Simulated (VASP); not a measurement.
# EuAsO3 (Pm-3m) in VASP: notebook

Runs on EuAsO3. Level: LDA+U. Tasks: single point.

All numbers are computed with VASP 6.6.1; they aren't measurements. Logs are shortened: lines on timing, memory, paths and dates and some standing lists are left out, and cuts for length are marked.

## (1) The cell of the first run

It takes space group Pm-3m (No. 221, cubic). The conventional cell has a = 3.998 Å, b = 3.998 Å, c = 3.998 Å, α = 90.00°, β = 90.00°, γ = 90.00°. Eu (site symmetry m-3m) has 12 O at 2.83 Å and 8 As at 3.46 Å within 3.7 Å. As (site symmetry m-3m) has 6 O at 2.00 Å within 2.6 Å. Within 2.6 Å of O (site symmetry 4/mmm) lie 2 As at 2.00 Å.

## (2) Single point, LDA+U, collinear spin, ferromagnetic start

File INCAR:

```
PREC     = Accurate       # precision mode
ENCUT    = 520            # plane-wave cutoff, eV
EDIFF    = 1E-6           # SCF threshold, eV
ISMEAR   = -1             # smearing method
SIGMA    = 0.1            # smearing width, eV
LREAL    = F              # projectors in reciprocal space
LASPH    = T              # aspherical terms in the spheres
NELM     = 150            # most SCF steps
ALGO     = Normal         # electronic algorithm
ISIF     = 2              # what is computed and relaxed
LWAVE    = F              # write WAVECAR
LCHARG   = F              # write CHGCAR
ISPIN    = 2              # spin polarisation
MAGMOM   = 9.1 0 0 0 0    # initial moments
LORBIT   = 11             # projections on sites
LMAXMIX  = 6              # l up to which the mixer works
LDAU     = T              # DFT+U
LDAUTYPE = 2            
LDAUL    = 3 -1 -1        # shell
LDAUU    = 2 0 0          # U, eV
LDAUJ    = 0 0 0        
LDAUPRINT= 1            
GGA      = CA             # functional
NBANDS   = 32             # bands
```

File KPOINTS:

```
regular mesh
0
Gamma
  6 6 6
```

File POSCAR:

```
EuAsO3
1.0
    3.9984520000      0.0000000000      0.0000000000
    0.0000000000      3.9984520000      0.0000000000
    0.0000000000      0.0000000000      3.9984520000
Eu As O
1 1 3
Direct
    0.0000000000      0.0000000000      0.0000000000
    0.5000000000      0.5000000000      0.5000000000
    0.5000000000      0.5000000000      0.0000000000
    0.5000000000      0.0000000000      0.5000000000
    0.0000000000      0.5000000000      0.5000000000
```

Potentials or basis: VASP PAW PBE potentials, release 64 (Eu, As, O).

On the command line:

```console
$ cat potpaw_PBE.64/Eu/POTCAR potpaw_PBE.64/As/POTCAR potpaw_PBE.64/O/POTCAR > POTCAR
$ mpirun -np 1 vasp_std > vasp.out
```

OUTCAR:

```text
PREC = Accurate
   ENCUT = 520
   EDIFF = 1E-6
   ISMEAR = -1
   LREAL = F
   LASPH = T
   NELM = 150
   ISIF = 2
   ISPIN = 2
   LORBIT = 11
   GGA = CA

 ion  position               nearest neighbor table
   1  0.000  0.000  0.000-
   2  0.500  0.500  0.500-   3 2.00   4 2.00   5 2.00   3 2.00   4 2.00   5 2.00
   3  0.500  0.500  0.000-   2 2.00   2 2.00
   4  0.500  0.000  0.500-   2 2.00   2 2.00
   5  0.000  0.500  0.500-   2 2.00   2 2.00

  LATTYP: Found a simple cubic cell.
 ALAT       =     3.9984520000

  Lattice vectors:

 A1 = (   3.9984520000,   0.0000000000,   0.0000000000)
 A2 = (   0.0000000000,   3.9984520000,   0.0000000000)
 A3 = (   0.0000000000,   0.0000000000,   3.9984520000)

Analysis of symmetry for initial positions (statically):
=====================================================================
 Subroutine PRICEL returns:
 Original cell was already a primitive cell.

 Routine SETGRP: Setting up the symmetry group for a
 simple cubic supercell.

 Subroutine GETGRP returns: Found 48 space group operations
 (whereof 48 operations were pure point group operations)
 out of a pool of 48 trial point group operations.

The static configuration has the point symmetry O_h .

Analysis of symmetry for dynamics (positions and initial velocities):
=====================================================================
 Subroutine PRICEL returns:
 Original cell was already a primitive cell.

 Routine SETGRP: Setting up the symmetry group for a
 simple cubic supercell.

 Subroutine GETGRP returns: Found 48 space group operations
 (whereof 48 operations were pure point group operations)
 out of a pool of 48 trial point group operations.

The dynamic configuration has the point symmetry O_h .

Analysis of structural, dynamic, and magnetic symmetry:
=====================================================================
 Subroutine PRICEL returns:
 Original cell was already a primitive cell.

 Routine SETGRP: Setting up the symmetry group for a
 simple cubic supercell.

 Subroutine GETGRP returns: Found 48 space group operations
 (whereof 48 operations were pure point group operations)
 out of a pool of 48 trial point group operations.

The overall configuration has the point symmetry O_h .

 Subroutine INISYM returns: Found 48 space group operations
 (whereof 48 operations are pure point group operations),
 and found     1 'primitive' translations

----------------------------------------------------------------------------------------

                                     Primitive cell

  volume of cell :      63.9257

  direct lattice vectors                    reciprocal lattice vectors
     3.998452000  0.000000000  0.000000000     0.250096787  0.000000000  0.000000000
     0.000000000  3.998452000  0.000000000     0.000000000  0.250096787  0.000000000
     0.000000000  0.000000000  3.998452000     0.000000000  0.000000000  0.250096787

  length of vectors
     3.998452000  3.998452000  3.998452000     0.250096787  0.250096787  0.250096787

  position of ions in fractional coordinates (direct lattice)
     0.000000000  0.000000000  0.000000000
     0.500000000  0.500000000  0.500000000
     0.500000000  0.500000000  0.000000000
     0.500000000  0.000000000  0.500000000
     0.000000000  0.500000000  0.500000000

  ion indices of the primitive-cell ions
   primitive index   ion index
[... 101 lines left out ...]
   GGA     = CA    functional components
   LHFCALC =     F    Hartree Fock is set to
   AEXX    =    0.0000 exact exchange contribution
   IVDW    =     0    specifies the selected vdW correction
   LEPSILON=     F    determine dielectric tensor
   LRPA    =     F    only Hartree local field effects (RPA)
 spin polarized calculation
  energy-cutoff  :      520.00
  volume of cell :       63.93
 maximum number of plane-waves:      1750
 NGX is ok and might be reduce to    30
   NGX = 15   NGY = 15   NGZ = 15

atom =   1  type =  1  l = 3

 onsite density matrix

spin component  1

  0.9523  0.0000  0.0198  0.0000 -0.0000 -0.0000  0.0000
  0.0000  0.9551 -0.0000  0.0000 -0.0000 -0.0000  0.0000
  0.0198 -0.0000  0.9421 -0.0000  0.0000  0.0000  0.0000
  0.0000  0.0000 -0.0000  0.9676 -0.0000 -0.0000 -0.0000
 -0.0000 -0.0000  0.0000 -0.0000  0.9421 -0.0000 -0.0198
 -0.0000 -0.0000  0.0000 -0.0000 -0.0000  0.9267  0.0000
  0.0000  0.0000  0.0000 -0.0000 -0.0198  0.0000  0.9523

spin component  2

  0.0026 -0.0000 -0.0018  0.0000  0.0000  0.0000  0.0000
 -0.0000  0.0010  0.0000 -0.0000 -0.0000  0.0000  0.0000
 -0.0018  0.0000  0.0035 -0.0000 -0.0000 -0.0000 -0.0000
  0.0000 -0.0000 -0.0000  0.0012  0.0000  0.0000  0.0000
  0.0000 -0.0000 -0.0000  0.0000  0.0035  0.0000  0.0018
  0.0000  0.0000 -0.0000  0.0000  0.0000  0.0049 -0.0000
  0.0000  0.0000 -0.0000  0.0000  0.0018 -0.0000  0.0026

 occupancies and eigenvectors

  o =  0.0010  v =  0.0000  0.0000  0.0000  0.0000  0.0000  0.0000  0.0000  0.0000  1.0000  0.0000 -0.0000  0.0000 -0.0000 -0.0000      0.0000  0.0000  0.0000  0.0000  0.0000  0.0000  0.0000  0.0000  0.0000  0.0000  0.0000  0.0000  0.0000  0.0000
  o =  0.0012  v =  0.0000  0.0000  0.0000  0.0000  0.0000  0.0000  0.0000  0.0002  0.0000  0.0001 -0.0001 -0.6124  0.0000  0.7906      0.0000  0.0000  0.0000  0.0000  0.0000  0.0000  0.0000  0.0000  0.0000  0.0000  0.0000  0.0000  0.0000  0.0000
  o =  0.0012  v =  0.0000  0.0000  0.0000  0.0000  0.0000  0.0000  0.0000 -0.0007  0.0000 -0.0005  1.0000 -0.0001 -0.0000  0.0001      0.0000  0.0000  0.0000  0.0000  0.0000  0.0000  0.0000  0.0000  0.0000  0.0000  0.0000  0.0000  0.0000  0.0000
  o =  0.0012  v =  0.0000  0.0000  0.0000  0.0000  0.0000  0.0000  0.0000 -0.7906 -0.0000 -0.6124 -0.0009 -0.0001 -0.0000  0.0002      0.0000  0.0000  0.0000  0.0000  0.0000  0.0000  0.0000  0.0000  0.0000  0.0000  0.0000  0.0000  0.0000  0.0000
  o =  0.0049  v =  0.0000  0.0000  0.0000  0.0000  0.0000  0.0000  0.0000  0.0002 -0.0000 -0.0003  0.0000 -0.7906  0.0013 -0.6124      0.0000  0.0000  0.0000  0.0000  0.0000  0.0000  0.0000  0.0000  0.0000  0.0000  0.0000  0.0000  0.0000  0.0000
  o =  0.0049  v =  0.0000  0.0000  0.0000  0.0000  0.0000  0.0000  0.0000  0.0031  0.0000 -0.0039 -0.0000 -0.0011 -1.0000 -0.0008      0.0000  0.0000  0.0000  0.0000  0.0000  0.0000  0.0000  0.0000  0.0000  0.0000  0.0000  0.0000  0.0000  0.0000
  o =  0.0049  v =  0.0000  0.0000  0.0000  0.0000  0.0000  0.0000  0.0000 -0.6124  0.0000  0.7906 -0.0000 -0.0003 -0.0050 -0.0002      0.0000  0.0000  0.0000  0.0000  0.0000  0.0000  0.0000  0.0000  0.0000  0.0000  0.0000  0.0000  0.0000  0.0000
  o =  0.9267  v =  0.0000 -0.0000  0.0000  0.0000 -0.0350  0.9990 -0.0271  0.0000  0.0000  0.0000  0.0000  0.0000  0.0000  0.0000      0.0000  0.0000  0.0000  0.0000  0.0000  0.0000  0.0000  0.0000  0.0000  0.0000  0.0000  0.0000  0.0000  0.0000
  o =  0.9267  v = -0.6124  0.0000  0.7906  0.0000 -0.0000 -0.0000  0.0000  0.0000  0.0000  0.0000  0.0000  0.0000  0.0000  0.0000      0.0000  0.0000  0.0000  0.0000  0.0000  0.0000  0.0000  0.0000  0.0000  0.0000  0.0000  0.0000  0.0000  0.0000
  o =  0.9267  v =  0.0000  0.0000 -0.0000  0.0000 -0.7898 -0.0443 -0.6118  0.0000  0.0000  0.0000  0.0000  0.0000  0.0000  0.0000      0.0000  0.0000  0.0000  0.0000  0.0000  0.0000  0.0000  0.0000  0.0000  0.0000  0.0000  0.0000  0.0000  0.0000
  o =  0.9551  v =  0.0000  1.0000  0.0000 -0.0000  0.0000  0.0000 -0.0000  0.0000  0.0000  0.0000  0.0000  0.0000  0.0000  0.0000      0.0000  0.0000  0.0000  0.0000  0.0000  0.0000  0.0000  0.0000  0.0000  0.0000  0.0000  0.0000  0.0000  0.0000
  o =  0.9676  v = -0.7906  0.0000 -0.6124 -0.0000  0.0000  0.0000 -0.0000  0.0000  0.0000  0.0000  0.0000  0.0000  0.0000  0.0000      0.0000  0.0000  0.0000  0.0000  0.0000  0.0000  0.0000  0.0000  0.0000  0.0000  0.0000  0.0000  0.0000  0.0000
  o =  0.9676  v =  0.0000 -0.0000  0.0000 -0.9953 -0.0590  0.0000  0.0762  0.0000  0.0000  0.0000  0.0000  0.0000  0.0000  0.0000      0.0000  0.0000  0.0000  0.0000  0.0000  0.0000  0.0000  0.0000  0.0000  0.0000  0.0000  0.0000  0.0000  0.0000
  o =  0.9676  v =  0.0000  0.0000 -0.0000  0.0964 -0.6095  0.0000  0.7869  0.0000  0.0000  0.0000  0.0000  0.0000  0.0000  0.0000      0.0000  0.0000  0.0000  0.0000  0.0000  0.0000  0.0000  0.0000  0.0000  0.0000  0.0000  0.0000  0.0000  0.0000

 number of electron      39.9999979 magnetization       6.7351131

 Free energy of the ion-electron system (eV)
  ---------------------------------------------------
  ext. energy  EPLUGINS =         0.00000000
  ---------------------------------------------------
  free energy    TOTEN  =       -43.56791022 eV

  energy without entropy =      -43.45229440  energy(sigma->0) =      -43.51010231

 E-fermi :   4.9455     XC(G=0): -11.7028

 val. band max:        4.8238661654   @ k =   0.5000   0.1667   0.0000
 cond. band min:       4.9539892832   @ k =   0.5000   0.1667   0.1667
 fundamental gap:      0.1301231178
 Fermi energy:         4.9455265956

 spin component 1

 k-point     1 :       0.0000    0.0000    0.0000
  band No.  band energies     occupation
      1     -35.6115      1.00000
      2     -15.6544      1.00000
      3     -14.4789      1.00000
      4     -14.4789      1.00000
      5     -14.4789      1.00000
      6     -12.7637      1.00000
[... 689 lines left out ...]
     31      10.8885      0.00000
     32      10.8885      0.00000
 Fermi energy:         4.9455265956

 spin component 2

 k-point     1 :       0.0000    0.0000    0.0000
  band No.  band energies     occupation
      1     -32.8500      1.00000
      2     -15.6530      1.00000
      3     -12.7872      1.00000
      4     -12.7872      1.00000
      5     -12.4503      1.00000
      6     -12.4503      1.00000
[... 689 lines left out ...]
     31      11.9493      0.00000
     32      11.9682      0.00000

------------------------ aborting loop because EDIFF is reached ----------------------------------------

  FORCE on cell =-STRESS in cart. coord.  units (eV):
  Direction    XX          YY          ZZ          XY          YZ          ZX
  --------------------------------------------------------------------------------------
  -------------------------------------------------------------------------------------
  Total       -3.8400757     -3.8400757     -3.8400757      0.0000000     -0.0000000      0.0000000
  in kB      -96.2442302    -96.2442302    -96.2442302      0.0000000     -0.0000000      0.0000000
  external PRESSURE =     -96.2442302 kB  Pullay stress =       0.0000000 kB

 VOLUME and BASIS-vectors are now :
 -----------------------------------------------------------------------------
  energy-cutoff  :      520.00
  volume of cell :       63.93
      direct lattice vectors                 reciprocal lattice vectors
     3.998452000  0.000000000  0.000000000     0.250096787  0.000000000  0.000000000
     0.000000000  3.998452000  0.000000000     0.000000000  0.250096787  0.000000000
     0.000000000  0.000000000  3.998452000     0.000000000  0.000000000  0.250096787

 POSITION                                       TOTAL-FORCE (eV/Angst)
 -----------------------------------------------------------------------------------
      0.00000      0.00000      0.00000         0.000000      0.000000      0.000000
      1.99923      1.99923      1.99923         0.000000      0.000000      0.000000
      1.99923      1.99923      0.00000         0.000000      0.000000      0.000000
      1.99923      0.00000      1.99923         0.000000      0.000000      0.000000
      0.00000      1.99923      1.99923         0.000000      0.000000      0.000000
 -----------------------------------------------------------------------------------
    total drift:                                0.000000      0.000000     -0.000000

  FREE ENERGIE OF THE ION-ELECTRON SYSTEM (eV)
  ---------------------------------------------------
  free  energy   TOTEN  =       -43.5679102235 eV

  energy  without entropy=      -43.4522943987  energy(sigma->0) =      -43.51010231

 total charge

# of ion       s       p       d       f       tot
--------------------------------------------------
    1        2.008   5.699   0.234   6.650  14.591
    2        1.340   1.030   0.213   0.000   2.583
    3        1.565   3.391   0.000   0.000   4.956
    4        1.565   3.391   0.000   0.000   4.956
    5        1.565   3.391   0.000   0.000   4.956
--------------------------------------------------
tot          8.044  16.902   0.447   6.650  32.043

 magnetization (x)

# of ion       s       p       d       f       tot
--------------------------------------------------
    1       -0.011  -0.093   0.032   6.613   6.540
    2       -0.002  -0.001   0.000   0.000  -0.002
    3       -0.000  -0.017   0.000   0.000  -0.017
    4       -0.000  -0.017   0.000   0.000  -0.017
    5       -0.000  -0.017   0.000   0.000  -0.017
--------------------------------------------------
tot         -0.014  -0.145   0.032   6.613   6.486
```

It took 79 s on 1 thread of Intel Xeon Platinum 8488C (Sapphire Rapids), shared host; peak memory 0.21 GiB.

What came out:

```
Free energy                                           : -43.5679 eV
Pressure                                              : -9.6 GPa
Net moment                                            : 6.74 μB per cell
Site moments                                          : Eu +6.54; As -0.00; O -0.02 μB
Valence electrons inside the program's atomic spheres : Eu 14.59; As 2.58; O 4.96
```

Eigenvalues of the final occupation matrices:
| site | spin | trace | eigenvalues |
| --- | --- | --- | --- |
| site 1 f | 1 | 6.64 | 0.93 0.93 0.93 0.96 0.97 0.97 0.97 |
| site 1 f | 2 | 0.02 | 0.00 0.00 0.00 0.00 0.00 0.00 0.00 |

Caveat: the PAW data sets were made with another functional, which shifts forces and pressure a little; spin-orbit coupling is left out, which moves the levels of the heavy elements; a cell with one magnetic atom can't hold antiferromagnetic order, which such compounds often take. The state reached can hang on the start; a lower one may exist.

## (3) Single point, LDA+U, collinear spin, ferromagnetic start

File INCAR:

```
SYSTEM = EuAsO3
PREC     = Accurate       ! precision mode
ENCUT    = 520            ! plane-wave cutoff, eV
EDIFF    = 1E-6           ! SCF threshold, eV
ISMEAR   = -1             ! smearing method
SIGMA    = 0.1            ! smearing width, eV
LREAL    = .False.        ! projectors in reciprocal space
LASPH    = .True.         ! aspherical terms in the spheres
NELM     = 150            ! most SCF steps
ALGO     = Normal         ! electronic algorithm
ISIF     = 2              ! what is computed and relaxed
LWAVE    = .False.        ! write WAVECAR
LCHARG   = .False.        ! write CHGCAR
ISPIN    = 2              ! spin polarisation
MAGMOM   = 9.1 0 0 0 0    ! initial moments
LORBIT   = 11             ! projections on sites
LMAXMIX  = 6              ! l up to which the mixer works
LDAU     = .True.         ! DFT+U
LDAUTYPE = 2            
LDAUL    = 3 -1 -1        ! shell
LDAUU    = 4 0 0          ! U, eV
LDAUJ    = 0 0 0        
LDAUPRINT= 1            
GGA      = CA             ! functional
NBANDS   = 32             ! bands
```

File KPOINTS:

```
Automatic mesh
0
Gamma
  6 6 6
  0 0 0
```

POSCAR is that of step 2.

Potentials or basis: VASP PAW PBE potentials, release 64 (Eu, As, O).

On the command line:

```console
$ cat potpaw_PBE.64/Eu/POTCAR potpaw_PBE.64/As/POTCAR potpaw_PBE.64/O/POTCAR > POTCAR
$ mpirun -np 1 vasp_std > vasp.out
```

Wall time 88 s (1 thread of Intel Xeon Platinum 8488C (Sapphire Rapids), shared host); peak memory 0.21 GiB.

Results (log left out):

* Free energy: -43.2418 eV
* Pressure: -10.3 GPa
* Net moment: 6.81 μB per cell
* Site moments: Eu +6.61; As -0.00; O -0.02 μB
* Valence electrons inside the program's atomic spheres: Eu 14.66; As 2.57; O 4.96

Levels at points of the mesh, in eV from the Fermi level:
Spin up:
```
           k point  band 20  band 21  band 22  band 23  band 24  band 25  band 26  band 27  band 28  band 29
(0.00, 0.00, 0.00)    -0.45    -0.45    -0.18    -0.18    -0.18     2.43     2.43     3.35     4.29     4.29
(0.50, 0.00, 0.00)    -0.49    -0.41    -0.29    -0.29    -0.23     4.28     4.31     4.67     4.87     6.18
(0.50, 0.50, 0.00)    -0.49    -0.40    -0.35    -0.35     1.80     3.63     3.63     4.67     4.99     6.18
(0.50, 0.50, 0.50)    -0.49    -0.19    -0.19    -0.19     1.88     1.88     1.88     3.80     5.54     5.54
```
Spin down:
| k point | band 14 | band 15 | band 16 | band 17 | band 18 | band 19 | band 20 | band 21 |
| --- | --- | --- | --- | --- | --- | --- | --- | --- |
| (0.00, 0.00, 0.00) | -2.98 | -2.60 | -2.60 | -2.60 | 3.04 | 3.04 | 3.80 | 5.02 |
| (0.50, 0.00, 0.00) | -3.40 | -3.12 | -3.12 | -0.29 | 4.65 | 4.91 | 4.94 | 5.74 |
| (0.50, 0.50, 0.00) | -3.62 | -3.62 | -1.96 | 1.80 | 3.57 | 3.57 | 5.45 | 5.76 |
| (0.50, 0.50, 0.50) | -1.89 | -1.89 | -1.89 | 2.01 | 2.01 | 2.01 | 3.76 | 6.23 |

Eigenvalues of the final occupation matrices:
```
    site  spin  trace                         eigenvalues
site 1 f     1   6.71  0.94 0.94 0.94 0.96 0.97 0.97 0.97
site 1 f     2   0.02  0.00 0.00 0.00 0.00 0.00 0.00 0.00
```

Caveat: the PAW data sets were made with another functional, which shifts forces and pressure a little; spin-orbit coupling is left out, which moves the levels of the heavy elements; a cell with one magnetic atom can't hold antiferromagnetic order, which such compounds often take. The state reached can hang on the start; a lower one may exist.

(Continued in part 2 of 2.)
